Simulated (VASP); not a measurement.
# Lattice of VRu across functionals and dispersion corrections, part 3 of 3

Which functional gives the lattice of VRu as experiment finds it, and is a dearer one worth its cost? The start is a cell from a database of measured crystal structures.

VASP 6.6.1, plane waves and PAW; the level of theory is named at each step.

Still holding for the runs below: The k-mesh is coarse for a metal.

So far. Step 3 (Relaxation with LDA): It ends at 12.86 Å³/atom, -3.8 % from the start, with -0.03 GPa left. The conventional cell has a = 2.951 Å. The moments are lost on the way, which shrinks a magnet's cell; a magnetic solution may have been missed. Step 4 (Relaxation with PBE): It ends at 13.58 Å³/atom, +1.6 % from the start, with -0.01 GPa left. The conventional cell has a = 3.006 Å. The moments are lost on the way, which shrinks a magnet's cell; a magnetic solution may have been missed.

## 5. Relaxation with r2SCAN

This step: r2SCAN, spin-polarised from a ferromagnetic start; plane waves and PAW (V_sv, Ru_pv) (VASP 6.6.1).

r2SCAN adds the kinetic-energy density, costs more than a GGA and is run with LASPH.

File INCAR:

```
SYSTEM = VRu
PREC = Accurate
ENCUT = 520
EDIFF = 1E-06
NELM = 100
ISMEAR = -1
SIGMA = 0.05
LREAL = .FALSE.
ALGO = Normal
METAGGA = R2SCAN
LASPH = .TRUE.
NBANDS = 22
ISPIN = 2
MAGMOM = 2 1
LMAXMIX = 4
LORBIT = 11
LWAVE = .FALSE.
LCHARG = .FALSE.
KPAR = 2
IBRION = 2
NSW = 60
ISIF = 3
EDIFFG = -0.01
```

File POSCAR:

```
VRu
1.0
    2.9900000000      0.0000000000      0.0000000000
    0.0000000000      2.9900000000      0.0000000000
    0.0000000000      0.0000000000      2.9900000000
V Ru
1 1
Direct
    0.5000000000      0.5000000000      0.5000000000
    0.0000000000      0.0000000000      0.0000000000
```

File KPOINTS:

```
Automatic mesh
0
Gamma
8 8 8
0 0 0
```

PAW data sets: V_sv and Ru_pv (PBE family, release 64).

Launch:

```console
mpirun -np 2 vasp_std
```

The program printed:

```text
[banner, memory and clock lines left out]
running    2 mpi-ranks, on    1 nodes
[...]
[... a notice as in an earlier step ...]

 LDA part: xc-table for (None), standard interpolation
 POSCAR, INCAR and KPOINTS ok, starting setup
[...]
entering main loop
       N       E                     dE             d eps       ncg     rms          rms(c)
DAV:   1     0.283144987417E+03    0.28314E+03   -0.16564E+04  3104   0.142E+03
DAV:   2    -0.423017592036E+02   -0.32545E+03   -0.31621E+03  3158   0.453E+02
DAV:   3    -0.498668613555E+02   -0.75651E+01   -0.74958E+01  3764   0.805E+01
DAV:   4    -0.499199586684E+02   -0.53097E-01   -0.53042E-01  3310   0.717E+00
[...]
DAV:  18    -0.401917282323E+02   -0.67848E-05   -0.18347E-05  3288   0.234E-02    0.601E-03
DAV:  19    -0.401917271710E+02    0.10613E-05   -0.46546E-07  1642   0.563E-03    0.268E-03
DAV:  20    -0.401917273496E+02   -0.17864E-06   -0.75266E-08  1618   0.249E-03
   1 F= -.40191727E+02 E0= -.40183872E+02  d E =-.401917E+02  mag=     0.7964
[...]
DAV:  10    -0.401837112726E+02   -0.79774E-06   -0.50904E-07  1606   0.536E-03
   2 F= -.40183711E+02 E0= -.40175933E+02  d E =0.801608E-02  mag=     0.8404
 trial-energy change:    0.008016  1 .order    0.007859   -0.015757    0.031476
 step:   0.3292(harm=  0.3336)  dis= 0.00000  next Energy=   -40.194315 (dE=-0.259E-02)
[...]
N       E                     dE             d eps       ncg     rms          rms(c)
DAV:   1    -0.404243846275E+02   -0.24067E+00   -0.42289E+00  3104   0.239E+01    0.467E+00
DAV:   2    -0.402128778880E+02    0.21151E+00   -0.81344E-01  3104   0.802E+00    0.160E+00
DAV:   3    -0.402356116174E+02   -0.22734E-01   -0.53321E-01  3224   0.502E+00    0.208E+00
DAV:   4    -0.401928292437E+02    0.42782E-01   -0.22792E-01  3236   0.310E+00    0.516E-01
[...]
DAV:   8    -0.401942846389E+02    0.24617E-05   -0.95850E-06  3212   0.267E-02    0.109E-02
DAV:   9    -0.401942815033E+02    0.31356E-05   -0.18578E-06  2516   0.117E-02    0.400E-03
DAV:  10    -0.401942810519E+02    0.45138E-06   -0.14837E-07  1558   0.298E-03
   3 F= -.40194281E+02 E0= -.40186383E+02  d E =-.255370E-02  mag=     0.8149
[...]
reached required accuracy - stopping structural energy minimisation
```

It took 2 min on 2 MPI ranks of Intel Xeon Platinum 8259CL at 2.50GHz (Skylake/Cascade Lake), shared host; peak memory 0.34 GiB; 4 min of CPU time.

Parts of OUTCAR (step 5):

```text
  Total       -0.0044198     -0.0044198     -0.0044198     -0.0000000     -0.0000000      0.0000000
  in kB       -0.2619882     -0.2619882     -0.2619882     -0.0000000     -0.0000000      0.0000000
  external PRESSURE =      -0.2619882 kB  Pullay stress =       0.0000000 kB

 POSITION                                       TOTAL-FORCE (eV/Angst)
 -----------------------------------------------------------------------------------
      1.50054      1.50054      1.50054         0.000000      0.000000      0.000000
      0.00000      0.00000      0.00000        -0.000000     -0.000000      0.000000
 -----------------------------------------------------------------------------------
    total drift:                                0.000000      0.000000     -0.000000

  FREE ENERGIE OF THE ION-ELECTRON SYSTEM (eV)
  ---------------------------------------------------
  free  energy   TOTEN  =       -40.1942810519 eV

  energy  without entropy=      -40.1784851448  energy(sigma->0) =      -40.18638310

 magnetization (x)
# of ion       s       p       d       tot
------------------------------------------
    1        0.016   0.015   0.945   0.976
    2       -0.002   0.009  -0.231  -0.225
--------------------------------------------------
tot          0.014   0.023   0.714   0.752

[... 2 parts as in an earlier step ...]

[... 2 further parts left out ...]
[key lines of the parts left out:]
E-fermi :  11.8816
```

The magnetic state follows from one typed start and may not be the lowest. SCAN-type functionals tend to overstate the moments of itinerant magnets.

The steps of the relaxation:

| step | energy less that of the first step (eV) | largest force (eV/Å) | pressure (GPa) | volume (Å³) |
| --- | --- | --- | --- | --- |
| 1 | 0.0000 | 0.0000 | 2.80 | 26.73 |
| 2 | 0.0080 | 0.0000 | -5.40 | 27.64 |
| 3 | -0.0026 | 0.0000 | -0.03 | 27.03 |

| conventional cell, symmetrised | before | after | change |
| --- | --- | --- | --- |
| a (Å) | 2.990 | 3.001 | +0.4 % |
| b (Å) | 2.990 | 3.001 | +0.4 % |
| c (Å) | 2.990 | 3.001 | +0.4 % |
| volume (Å³/atom) | 13.37 | 13.51 | +1.1 % |

The relaxed structure:

```xyz
2
Lattice="3.0011 0.0000 0.0000 0.0000 3.0011 0.0000 0.0000 0.0000 3.0011" Properties=species:S:1:pos:R:3 pbc="T T T"
V     1.5005    1.5005    1.5005
Ru    0.0000    0.0000    0.0000
```

Spin moment in the PAW sphere by atom:

| atom | spin moment in the PAW sphere (μB) |
| --- | --- |
| V1 | 0.976 |
| Ru2 | -0.225 |

It ends at 13.51 Å³/atom, +1.1 % from the start, with -0.03 GPa left. The conventional cell has a = 3.001 Å. The largest moment is 0.98 μB.

## 6. Relaxation with PBEsol + D3(BJ)

This step: PBEsol with D3(BJ), spin-polarised from a ferromagnetic start; plane waves and PAW (V_sv, Ru_pv) (VASP 6.6.1).

A dispersion term adds the long-range attraction that semilocal functionals lack. D3 with Becke-Johnson damping keeps a finite attraction at short range.

INCAR, as its differences from that of step 5:

```diff
@@ -9,4 +9,4 @@
 ALGO = Normal
-METAGGA = R2SCAN
-LASPH = .TRUE.
+GGA = PS
+IVDW = 12
 NBANDS = 22
@@ -14,2 +14,3 @@
 MAGMOM = 2 1
+LASPH = .TRUE.
 LMAXMIX = 4
```

POSCAR is that of step 5.

KPOINTS is that of step 5.

Launch:

```console
mpirun -np 2 vasp_std
```

The program printed:

```text
[banner, memory and clock lines left out]
running    2 mpi-ranks, on    1 nodes
[...]
[... a notice as in an earlier step ...]

 LDA part: xc-table for (Slater+PW92), standard interpolation
 POSCAR, INCAR and KPOINTS ok, starting setup
[...]
entering main loop
       N       E                     dE             d eps       ncg     rms          rms(c)
[... 19 cycles as in an earlier step ...]
   1 F= -.21491493E+02 E0= -.21477808E+02  d E =-.214915E+02  mag=     0.0003
[... from here on, the cycles between the ionic steps are left out ...]
   2 F= -.21245097E+02 E0= -.21233801E+02  d E =0.246396E+00  mag=    -0.0000
   3 F= -.21541157E+02 E0= -.21528243E+02  d E =-.496645E-01  mag=     0.0000
   4 F= -.21541233E+02 E0= -.21528340E+02  d E =-.497405E-01  mag=     0.0000
[...]
reached required accuracy - stopping structural energy minimisation
```

Elapsed: 44 s, on 2 MPI ranks; peak memory 0.35 GiB.

OUTCAR, selected parts (step 6):

```text
 Edisp (eV)   -1.31457

 Edisp (eV)   -1.31668

  Total      -0.01419    -0.01419    -0.01419    -0.00000    -0.00000     0.00000
  in kB      -0.89117    -0.89117    -0.89117    -0.00000    -0.00000     0.00000
  external pressure =       -0.89 kB  Pullay stress =        0.00 kB

 POSITION                                       TOTAL-FORCE (eV/Angst)
 -----------------------------------------------------------------------------------
      1.47192      1.47192      1.47192         0.000000     -0.000000      0.000000
      0.00000      0.00000      0.00000        -0.000000      0.000000      0.000000
 -----------------------------------------------------------------------------------
    total drift:                                0.000000      0.000000     -0.000000

  FREE ENERGIE OF THE ION-ELECTRON SYSTEM (eV)
  ---------------------------------------------------
  free  energy   TOTEN  =       -21.5412333011 eV

  energy  without entropy=      -21.5154471704  energy(sigma->0) =      -21.52834024

 magnetization (x)
# of ion       s       p       d       tot
------------------------------------------
    1        0.000   0.000   0.000   0.000
    2       -0.000   0.000  -0.000  -0.000
--------------------------------------------------
tot          0.000   0.000   0.000   0.000

[... 2 parts as in an earlier step ...]

[... 2 further parts left out ...]
[key lines of the parts left out:]
E-fermi :  12.8099
```

Dispersion corrections of this kind ignore metallic screening and tend to overbind metals.

It ends at 12.76 Å³/atom, -4.6 % from the start, with -0.09 GPa left. The conventional cell has a = 2.944 Å. The moments are lost on the way, which shrinks a magnet's cell; a magnetic solution may have been missed. Against plain PBEsol, the dispersion term moves a by -0.9 %.

## 7. The cells as a table

This step: relaxed cells at several levels; plane waves and PAW (VASP 6.6.1).

Derived from the runs above.

Lengths are those of the conventional cell; cost is the wall time of each run, as given at its step, times its ranks, without the set-up around it. Results by level, by row:

| level | volume (Å³/atom) | change from the start (%) | a (Å) | largest site moment (μB) | cost (core minutes) |
| --- | --- | --- | --- | --- | --- |
| PBEsol | 13.12 | -1.8 | 2.972 | 0 | 1.23 |
| LDA | 12.86 | -3.8 | 2.951 | 0 | 1.1 |
| PBE | 13.58 | 1.6 | 3.006 | 0.006 | 1.27 |
| r2SCAN | 13.51 | 1.1 | 3.001 | 0.976 | 4 |
| PBEsol + D3(BJ) | 12.76 | -4.6 | 2.944 | 0 | 1.47 |

## 8. Results

```
volume, PBEsol          : 13.12 Å³/atom
volume, LDA             : 12.86 Å³/atom
volume, PBE             : 13.58 Å³/atom
volume, r2SCAN          : 13.51 Å³/atom
volume, PBEsol + D3(BJ) : 12.76 Å³/atom
```

For VRu the levels give volumes between 12.76 Å³/atom (PBEsol + D3(BJ)) and 13.58 Å³/atom (PBE), a spread of 6.4 %, while the cost of the finished runs spans a factor of 3.6. Against the volume of the start, a cell from experiment, r2SCAN comes nearest (+1.1 %) and PBEsol + D3(BJ) lies farthest (-4.6 %); thermal expansion is in that cell alone. Within 2 % of it: PBEsol, PBE and r2SCAN. The costs hold the number of ionic steps as well as the price of the functional. SCAN-type functionals tend to overstate the moments of itinerant magnets. PBEsol, LDA, PBE and PBEsol + D3(BJ) ended without moments and the others with them, so the comparison mixes magnetic states. Adding D3(BJ) to PBEsol changes the volume by -2.8 % (a by -0.9 %). Pairwise corrections of the D and TS kind ignore the screening in a metal, so they may overbind here. Within 0.02 Å all end in space group Pm-3m; the runs can't lower the symmetry of the start. The k-sampling is coarse for a metal, so the Fermi level, moments, pressures and the shape of the cell carry errors. Only the typed magnetic starts were tried, so the magnetic ground state may differ and with it the other results. The largest site moment differs between levels, from 0.00 μB (PBEsol) to 0.98 μB (r2SCAN); larger moments and larger volumes go together in magnets, so the two can't be judged apart. Each is a single relaxation on the plane waves of the start cell, so larger changes of volume carry a basis-set error that was not tested here. Zero-point and thermal expansion are not included.

[Lines on the potential files, build, host, timing and source positions are cut from VASP's logs without a mark.]

[Logs are printed without paths, hosts, clocks, repeated set-up lines and the standing remarks that a program may print on its own settings, such as how far it seeks lower states.]

[Hosts, paths, dates, database ids (printed as entryN), source tags and the programs' standing remarks are cut or masked in the printed files.]

[A measured line is paired with the nearest computed mode of its activity, which favours agreement.]

[In band tables of VASP the shares of atoms and orbitals are scaled to a sum of 1 inside the atoms' spheres.]
